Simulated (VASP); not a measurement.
# SnS2 (Berndtite-2T): quasiparticle gap under strain, part 2 of 5

Wanted: the deformation potential of the gap of SnS2 (Berndtite-2T), from G0W0. The cell is of the CdI2 type, one of the forms listed for this formula. The start is a cell from a database of measured crystal structures.

VASP 6.6.1, plane waves and PAW; the level of theory is named at each step.

So far. Step 2 (Relaxation): At PBE, with these data sets, the largest force is down to 0.0058 eV/Å.

The database entry behind the starting cell differs from later determinations by our own check (c about 0.5 % short), so it need not match the best structure at ambient conditions.

## (3) Ground state

This step: PBE; plane waves and PAW (Sn_d_GW, S_GW) (VASP 6.6.1).

The orbitals come from a self-consistent PBE run with a tight EDIFF and a narrow smearing. KPOINTS_OPT adds the bands along a path, which shows whether the mesh holds the band edges.

Contents of INCAR:

```
SYSTEM = SnS2
PREC = Accurate
ENCUT = 300
EDIFF = 1E-08
NELM = 100
ISMEAR = 0
SIGMA = 0.01
LREAL = .FALSE.
ALGO = Normal
GGA = PE
NBANDS = 19
LORBIT = 11
LWAVE = .TRUE.
LCHARG = .FALSE.
KPAR = 8
```

Contents of POSCAR:

```
SnS2
1.0
    3.6390000000      0.0000000000      0.0000000000
   -1.8195000000      3.1514664444      0.0000000000
    0.0000000000      0.0000000000      5.8680000000
Sn S
1 2
Direct
    0.0000000000      0.0000000000      0.0000000000
    0.6666666667      0.3333333333      0.7463795953
    0.3333333333      0.6666666667      0.2536204047
```

Contents of KPOINTS:

```
Automatic mesh
0
Gamma
6 6 4
0 0 0
```

Contents of KPOINTS_OPT:

```
Line mode
12
Line-mode
Reciprocal
  0.00000000   0.00000000   0.00000000 GAMMA
  0.50000000   0.00000000   0.00000000 M

  0.50000000   0.00000000   0.00000000 M
  0.33333333   0.33333333   0.00000000 K

  0.33333333   0.33333333   0.00000000 K
  0.00000000   0.00000000   0.00000000 GAMMA

  0.00000000   0.00000000   0.00000000 GAMMA
  0.00000000   0.00000000   0.50000000 A

  0.00000000   0.00000000   0.50000000 A
  0.50000000   0.00000000   0.50000000 L

  0.50000000   0.00000000   0.50000000 L
  0.33333333   0.33333333   0.50000000 H

  0.33333333   0.33333333   0.50000000 H
  0.00000000   0.00000000   0.50000000 A

  0.50000000   0.00000000   0.50000000 L
  0.50000000   0.00000000   0.00000000 M

  0.33333333   0.33333333   0.00000000 K
  0.33333333   0.33333333   0.50000000 H
```

The projector-augmented-wave data sets are Sn_d_GW and S_GW (PBE family, release 64).

Run with:

```console
> mpirun -np 8 vasp_std
```

The log of the run:

```text
[banner, memory and clock lines left out]
running    8 mpi-ranks, on    1 nodes
 distrk:  each k-point on    1 cores,    8 groups
 distr:  one band on    1 cores,    1 groups

 POSCAR found type information on POSCAR SnS
 POSCAR found :  2 types and       3 ions
 [... a notice as in an earlier step ...]

 LDA part: xc-table for (Slater+PW92), standard interpolation
 POSCAR, INCAR and KPOINTS ok, starting setup
 FFT: planning ... GRIDC
 FFT: planning ... GRID_SOFT
 FFT: planning ... GRID
 WAVECAR not read
 entering main loop
       N       E                     dE             d eps       ncg     rms          rms(c)
DAV:   1     0.144312854339E+03    0.14431E+03   -0.87870E+03  1294   0.375E+03
DAV:   2    -0.116132673996E+01   -0.14547E+03   -0.13978E+03  1517   0.655E+02
DAV:   3    -0.132888773557E+02   -0.12128E+02   -0.12051E+02  1506   0.107E+02
DAV:   4    -0.136096238711E+02   -0.32075E+00   -0.32030E+00  1631   0.138E+01
DAV:   5    -0.136190240164E+02   -0.94001E-02   -0.93981E-02  1364   0.185E+00    0.877E+00
DAV:   6    -0.131298940536E+02    0.48913E+00   -0.10376E+00  1509   0.305E+01    0.545E+00
DAV:   7    -0.130946777580E+02    0.35216E-01   -0.26191E-01  1314   0.612E+00    0.214E+00
DAV:   8    -0.130951010449E+02   -0.42329E-03   -0.29392E-02  1248   0.433E+00    0.148E-01
DAV:   9    -0.130946373099E+02    0.46374E-03   -0.52331E-03  1365   0.164E+00    0.797E-02
DAV:  10    -0.130947671266E+02   -0.12982E-03   -0.86331E-04  1562   0.242E-01    0.305E-02
DAV:  11    -0.130947635766E+02    0.35500E-05   -0.67446E-05  1418   0.910E-02    0.117E-02
DAV:  12    -0.130947717162E+02   -0.81396E-05   -0.12613E-05  1088   0.397E-02    0.365E-03
DAV:  13    -0.130947716423E+02    0.73854E-07   -0.19172E-06  1544   0.246E-02    0.159E-03
DAV:  14    -0.130947716784E+02   -0.36110E-07   -0.34960E-07  1054   0.492E-03    0.502E-04
DAV:  15    -0.130947716296E+02    0.48801E-07   -0.35150E-08  1328   0.357E-03    0.114E-04
DAV:  16    -0.130947716246E+02    0.49986E-08   -0.27305E-09   745   0.505E-04
   1 F= -.13094772E+02 E0= -.13094772E+02  d E =-.201357E-22
 Start KPOINTS_OPT (optional k-point list driver)
k-point batch [1-24\108]
       N       E                     dE             ncg
DAV:   1    -0.746343710547E+03   -0.13340E+05     1270
DAV:   2    -0.421001819844E+04   -0.34637E+04     1520
DAV:   3    -0.450205904333E+04   -0.29204E+03     1456
DAV:   4    -0.451017690487E+04   -0.81179E+01     1640
DAV:   5    -0.451048865854E+04   -0.31175E+00     1432
DAV:   6    -0.451050657078E+04   -0.17912E-01     1656
DAV:   7    -0.451050675929E+04   -0.18851E-03     1304
DAV:   8    -0.451050676833E+04   -0.90422E-05     1586
DAV:   9    -0.451050676856E+04   -0.23425E-06     1312
DAV:  10    -0.451050676858E+04   -0.10186E-07     1136
DAV:  11    -0.451050676858E+04   -0.42382E-09      880
[...]
k-point batch [97-108\108]
       N       E                     dE             ncg
DAV:   1     0.789588235426E+04   -0.91675E+04      613
DAV:   2     0.616164480785E+04   -0.17342E+04      743
DAV:   3     0.601047008357E+04   -0.15117E+03      775
DAV:   4     0.600664634930E+04   -0.38237E+01      810
DAV:   5     0.600642785915E+04   -0.21849E+00      744
DAV:   6     0.600642570427E+04   -0.21549E-02      816
DAV:   7     0.600642563272E+04   -0.71543E-04      704
DAV:   8     0.600642563032E+04   -0.24025E-05      792
DAV:   9     0.600642563022E+04   -0.10352E-06      664
DAV:  10     0.600642563022E+04   -0.97589E-09      576
 writing wavefunctions
```

It took 6.2 s on 8 MPI ranks of Intel Xeon 6975P-C (Granite Rapids), shared host; peak memory 1.4 GiB.

Parts of OUTCAR (step 3):

```text
The static configuration has the point symmetry D_3d.

 Found     24 irreducible k-points:

   k-points           NKPTS =     24   k-points in BZ     NKDIM =     24   number of bands    NBANDS=     19

   dimension x,y,z NGX =    24 NGY =   24 NGZ =   36
   dimension x,y,z NGXF=    48 NGYF=   48 NGZF=   72

   ENCUT  =  300.0 eV  22.05 Ry    4.70 a.u.   5.14  5.14  8.29*2*pi/ulx,y,z

   NELECT =      26.0000    total number of electrons

 E-fermi :   3.9267

 k-point     1 :       0.0000    0.0000    0.0000
  band No.  band energies     occupation
    ...
      9       3.2749      2.00000
     10       3.2749      2.00000
     11       3.5322      2.00000
     12       3.5322      2.00000
     13       3.8618      2.00000
     14       5.7916      0.00000
     15       7.5714      0.00000
     16       9.3384      0.00000
     17       9.3384      0.00000
     18      12.7581      0.00000
    ...

 k-point     2 :       0.1667    0.0000    0.0000
  band No.  band energies     occupation
    ...
      9       1.3879      2.00000
     10       2.4845      2.00000
     11       2.5106      2.00000
     12       3.7674      2.00000
     13       3.8296      2.00000
     14       6.7420      0.00000
     15       8.3654      0.00000
     16       9.3582      0.00000
     17       9.7865      0.00000
     18      11.7485      0.00000
    ...

  Total        1.3193158      1.3193158      0.7602123     -0.0000000      0.0000000      0.0000000
  in kB       31.4104752     31.4104752     18.0992514     -0.0000000      0.0000000      0.0000000
  external PRESSURE =      26.9734006 kB  Pullay stress =       0.0000000 kB

  energy-cutoff  :      300.00
  volume of cell :       67.30
      direct lattice vectors                 reciprocal lattice vectors
     3.639000000  0.000000000  0.000000000     0.274800769  0.158656298  0.000000000
    -1.819500000  3.151466444  0.000000000     0.000000000  0.317312596  0.000000000
     0.000000000  0.000000000  5.868000000     0.000000000  0.000000000  0.170415815

 POSITION                                       TOTAL-FORCE (eV/Angst)
 -----------------------------------------------------------------------------------
      0.00000      0.00000      0.00000        -0.000000      0.000000      0.000000
      1.81950      1.05049      4.37976        -0.000000      0.000000     -0.002353
     -0.00000      2.10098      1.48824         0.000000     -0.000000      0.002353
 -----------------------------------------------------------------------------------
    total drift:                                0.000000     -0.000000      0.000000

  FREE ENERGIE OF THE ION-ELECTRON SYSTEM (eV)
  ---------------------------------------------------
  free  energy   TOTEN  =       -13.0947716246 eV

  energy  without entropy=      -13.0947716246  energy(sigma->0) =      -13.09477162

 total charge
# of ion       s       p       d       f       tot
--------------------------------------------------
    1        0.978   0.975  10.233   0.051  12.238
    2        1.366   2.310   0.031   0.000   3.707
    3        1.366   2.310   0.031   0.000   3.707
--------------------------------------------------
tot          3.711   5.595  10.295   0.051  19.652

[... 2 parts as in an earlier step ...]

[... 7 further parts left out ...]
```

This step gave:

```
free energy (TOTEN)               : -13.09 eV
Fermi energy                      : 3.927 eV
pressure                          : 2.697 GPa
least gap on mesh and path        : 1.364 eV
least direct gap on mesh and path : 1.895 eV
```

The highest empty bands on the path are converged less tightly, to about 0.1 eV. Electronic bands along the path, in eV, zero at the valence-band top; v1 is the highest filled band, c1 the lowest empty one:

```
          point     v4     v3     v2     v1    c1    c2    c3    c4
              Γ  -0.62  -0.36  -0.36  -0.03  1.90  3.68  5.45  5.45
0.45 of the way  -2.00  -1.72  -0.16  -0.13  2.71  4.61  6.06  6.07
              M  -2.82  -2.52  -1.13  -0.30  1.71  4.43  5.85  6.01
0.45 of the way  -3.08  -2.76  -1.16  -1.10  2.01  5.56  5.97  6.60
              K  -3.55  -3.22  -1.50  -1.50  1.90  6.83  6.83  7.70
0.45 of the way  -3.41  -1.46  -1.33  -0.26  2.62  5.85  5.88  6.46
              Γ  -0.62  -0.36  -0.36  -0.03  1.90  3.68  5.45  5.45
0.55 of the way  -0.68  -0.68  -0.26  -0.26  2.71  3.73  5.29  5.29
              A  -0.72  -0.72  -0.20  -0.20  3.13  3.75  5.17  5.17
0.55 of the way  -1.78  -1.71  -1.30  -0.46  2.16  5.11  6.21  6.49
              L  -2.34  -1.84  -0.78  -0.68  1.43  4.62  5.44  6.34
0.55 of the way  -3.54  -2.73  -0.57  -0.40  2.41  5.09  5.72  6.37
              H  -4.10  -3.62  -0.37  -0.37  2.98  5.22  5.22  6.97
0.45 of the way  -2.78  -1.94  -0.83  -0.79  2.69  5.35  6.26  6.35
              A  -0.72  -0.72  -0.20  -0.20  3.13  3.75  5.17  5.17
      jump to L  -2.34  -1.84  -0.78  -0.68  1.43  4.62  5.44  6.34
0.55 of the way  -2.48  -2.45  -0.81  -0.46  1.44  4.51  6.19  6.35
              M  -2.82  -2.52  -1.13  -0.30  1.71  4.43  5.85  6.01
      jump to K  -3.55  -3.22  -1.50  -1.50  1.90  6.83  6.83  7.70
0.45 of the way  -3.83  -3.40  -1.00  -1.00  2.33  6.08  6.08  7.41
              H  -4.10  -3.62  -0.37  -0.37  2.98  5.22  5.22  6.97
```

Of the projections kept (Sn, S), the largest for each band there; the rest of the weight can lie on other orbitals:

```
point      v4      v3      v2      v1       c1       c2       c3       c4
    Γ  S 0.80  S 0.89  S 0.89  S 0.90   S 0.52  Sn 0.59  Sn 0.73  Sn 0.73
    M  S 0.78  S 0.69  S 0.86  S 0.90  Sn 0.51  Sn 0.56   S 0.63  Sn 0.60
    K  S 0.68  S 0.64  S 0.90  S 0.90   S 0.51   S 0.62   S 0.62  Sn 0.51
    Γ  S 0.80  S 0.89  S 0.89  S 0.90   S 0.52  Sn 0.59  Sn 0.73  Sn 0.73
    A  S 0.81  S 0.81  S 0.89  S 0.89   S 0.54  Sn 0.62  Sn 0.75  Sn 0.75
    L  S 0.67  S 0.76  S 0.88  S 0.91  Sn 0.51   S 0.63  Sn 0.62   S 0.51
```

The electronic bands as a text plot (rows in eV, shown from -7.2 to 5.2 only):

```
    4.9 |    +             ++        +++++ +++  ++   +  +
    4.4 |  ++ ++++                  +     +           +  ++++
    3.9 |++                  +++++++                   ++
    3.4 |                          +                   ++
    2.9 |  ++            ++++    ++ ++       ++++++++++        ++
    2.3 | +  +          +    +  +     ++                      +
    1.8 |+    ++++++++++      ++        +  ++              +++
    1.3 |                                ++              ++
    0.8 |
    0.3 |
   -0.2 |*********      ****************     ****     ***  **   *
   -0.7 |**   **  *        **********   ******   ***********   *
   -1.3 | **    ******** **      *  *****             *     ***
   -1.8 |   **      * ***   *     * ********       *****
   -2.3 |  * ****          **      * *  *** *     * **  *****
   -2.8 |     ******* **  **          *    * *   * * *     **
   -3.3 |   *      ********            *    * * *** *        ***
   -3.8 |    *     ** ***                    **** **         ****
   -4.3 |     *****                     *    *****         **   *
   -4.9 |                        *****   ****         *****
   -5.4 |                       *     *             **
   -5.9 |*****           *******       *           *
   -6.4 |     **        *               *        **
   -6.9 |       ********                 ********        ********
         Γ      M    K        Γ   A       L    H       A|L M|K  H
```

The cell has a gap of 1.36 eV on mesh and path and a pressure of +2.7 GPa, which holds the misfit of the given cell and coordinates with this functional, and any error of cutoff, mesh and data sets. Spin-orbit coupling is left out, which can shift or reorder these edges.

## (4) Empty bands

The next step needs empty bands that the ground-state run didn't converge, so the Hamiltonian is diagonalised exactly for NBANDS bands, in a single step. LOPTICS writes the k-derivatives of the orbitals (WAVEDER), which give the long-wavelength limit of the screening.

Contents of INCAR:

```
SYSTEM = SnS2
PREC = Accurate
ENCUT = 300
ISMEAR = 0
SIGMA = 0.01
LREAL = .FALSE.
GGA = PE
NBANDS = 288
ALGO = Exact
NELM = 1
LWAVE = .TRUE.
LCHARG = .FALSE.
LOPTICS = .TRUE.
NEDOS = 1000
CSHIFT = 0.1
```

POSCAR is that of step 3.

KPOINTS is that of step 3.

Run with:

```console
> mpirun -np 8 vasp_std
```

The log of the run:

```text
[banner, memory and clock lines left out]
running    8 mpi-ranks, on    1 nodes
 distrk:  each k-point on    8 cores,    1 groups
 distr:  one band on    1 cores,    8 groups

 POSCAR found type information on POSCAR SnS
 POSCAR found :  2 types and       3 ions
 [... a notice as in an earlier step ...]

 LDA part: xc-table for (Slater+PW92), standard interpolation
 found WAVECAR, reading the header
  number of bands has changed, file:    19 present:   288
  trying to continue reading WAVECAR, but it might fail
 POSCAR, INCAR and KPOINTS ok, starting setup
 FFT: planning ... GRIDC
 FFT: planning ... GRID_SOFT
 FFT: planning ... GRID
 reading WAVECAR
 random initialization beyond band           19
 the WAVECAR file was read successfully
 initial charge from wavefunction
 entering main loop
       N       E                     dE             d eps       ncg     rms          rms(c)
DIA:   1    -0.130947716380E+02   -0.13095E+02    0.00000E+00     0   0.000E+00
   1 F= -.13094772E+02 E0= -.13094772E+02  d E =-.173646E-17
 writing wavefunctions
 optical routines
 imaginary and real dielectric function
 recalculating local potential from charge density
 direction            1
 direction            2
 direction            3
```

Wall time 6.6 s (8 MPI ranks); peak memory 1.4 GiB; 39 s of CPU time.

OUTCAR, selected parts (step 4):

```text
The static configuration has the point symmetry D_3d.

 Found     24 irreducible k-points:

   k-points           NKPTS =     24   k-points in BZ     NKDIM =     24   number of bands    NBANDS=    288

   NELECT =      26.0000    total number of electrons

 E-fermi :   3.9173

 k-point     1 :       0.0000    0.0000    0.0000
  band No.  band energies     occupation
    ...
      9       3.2749      2.00000
     10       3.2749      2.00000
     11       3.5322      2.00000
     12       3.5322      2.00000
     13       3.8618      2.00000
     14       5.7916      0.00000
     15       7.5714      0.00000
     16       9.3384      0.00000
     17       9.3384      0.00000
     18      12.7580      0.00000
    ...

 k-point     3 :       0.3333    0.0000    0.0000
  band No.  band energies     occupation
    ...
      9      -0.0833      2.00000
     10       1.1298      2.00000
     11       1.6890      2.00000
     12       3.3681      2.00000
     13       3.6778      2.00000
     14       5.9971      0.00000
     15       8.5390      0.00000
     16      10.0092      0.00000
     17      10.1432      0.00000
     18      10.9956      0.00000
    ...

  Total        1.3191613      1.3191613      0.7600800      0.0000000      0.0000000     -0.0000000
  in kB       31.4067957     31.4067957     18.0961023      0.0000000      0.0000000     -0.0000000
  external PRESSURE =      26.9698979 kB  Pullay stress =       0.0000000 kB

 POSITION                                       TOTAL-FORCE (eV/Angst)
 -----------------------------------------------------------------------------------
      0.00000      0.00000      0.00000         0.000000      0.000000      0.000000
      1.81950      1.05049      4.37976         0.000000     -0.000000     -0.002325
     -0.00000      2.10098      1.48824        -0.000000      0.000000      0.002325
 -----------------------------------------------------------------------------------
    total drift:                               -0.000000     -0.000000      0.000000

  FREE ENERGIE OF THE ION-ELECTRON SYSTEM (eV)
  ---------------------------------------------------
  free  energy   TOTEN  =       -13.0947716380 eV

  energy  without entropy=      -13.0947716380  energy(sigma->0) =      -13.09477164

 plasma frequency squared (from intraband transitions) (eV^2)
  --------------------------------------------------------------------------------------
       0.000       0.000       0.000
       0.000       0.000       0.000
       0.000       0.000       0.000

[... 9 parts as in an earlier step ...]

[... 3 further parts left out ...]
```

The gap is read on the k-mesh alone, so it is an upper bound where the band edges lie off the mesh.

A gap read on the k-mesh alone can miss the band edges.

Numbers from this step:

| Item | Value |
| --- | --- |
| gap on the k-mesh | 1.440 eV |
| least direct gap on the k-mesh | 1.895 eV |

WAVECAR now holds 288 bands for 26 electrons. Its independent-particle dielectric tensor has xx, yy, zz = 9.8, 9.8, 8.9 on this mesh, which isn't tested for convergence in mesh or bands and lacks local fields.

(Continued in part 3 of 5.)

[Lines on the potential files, build, host, timing and source positions are cut from VASP's logs without a mark.]

[Logs are printed without paths, hosts, clocks, repeated set-up lines and the standing remarks that a program may print on its own settings, such as how far it seeks lower states.]

[Hosts, paths, dates, database ids (printed as entryN), source tags and the programs' standing remarks are cut or masked in the printed files.]

[Pressures printed for these runs are not shown converged in the cutoff: they can be off by several GPa and have the wrong sign.]

[In band tables of VASP the shares of atoms and orbitals are scaled to a sum of 1 inside the atoms' spheres.]
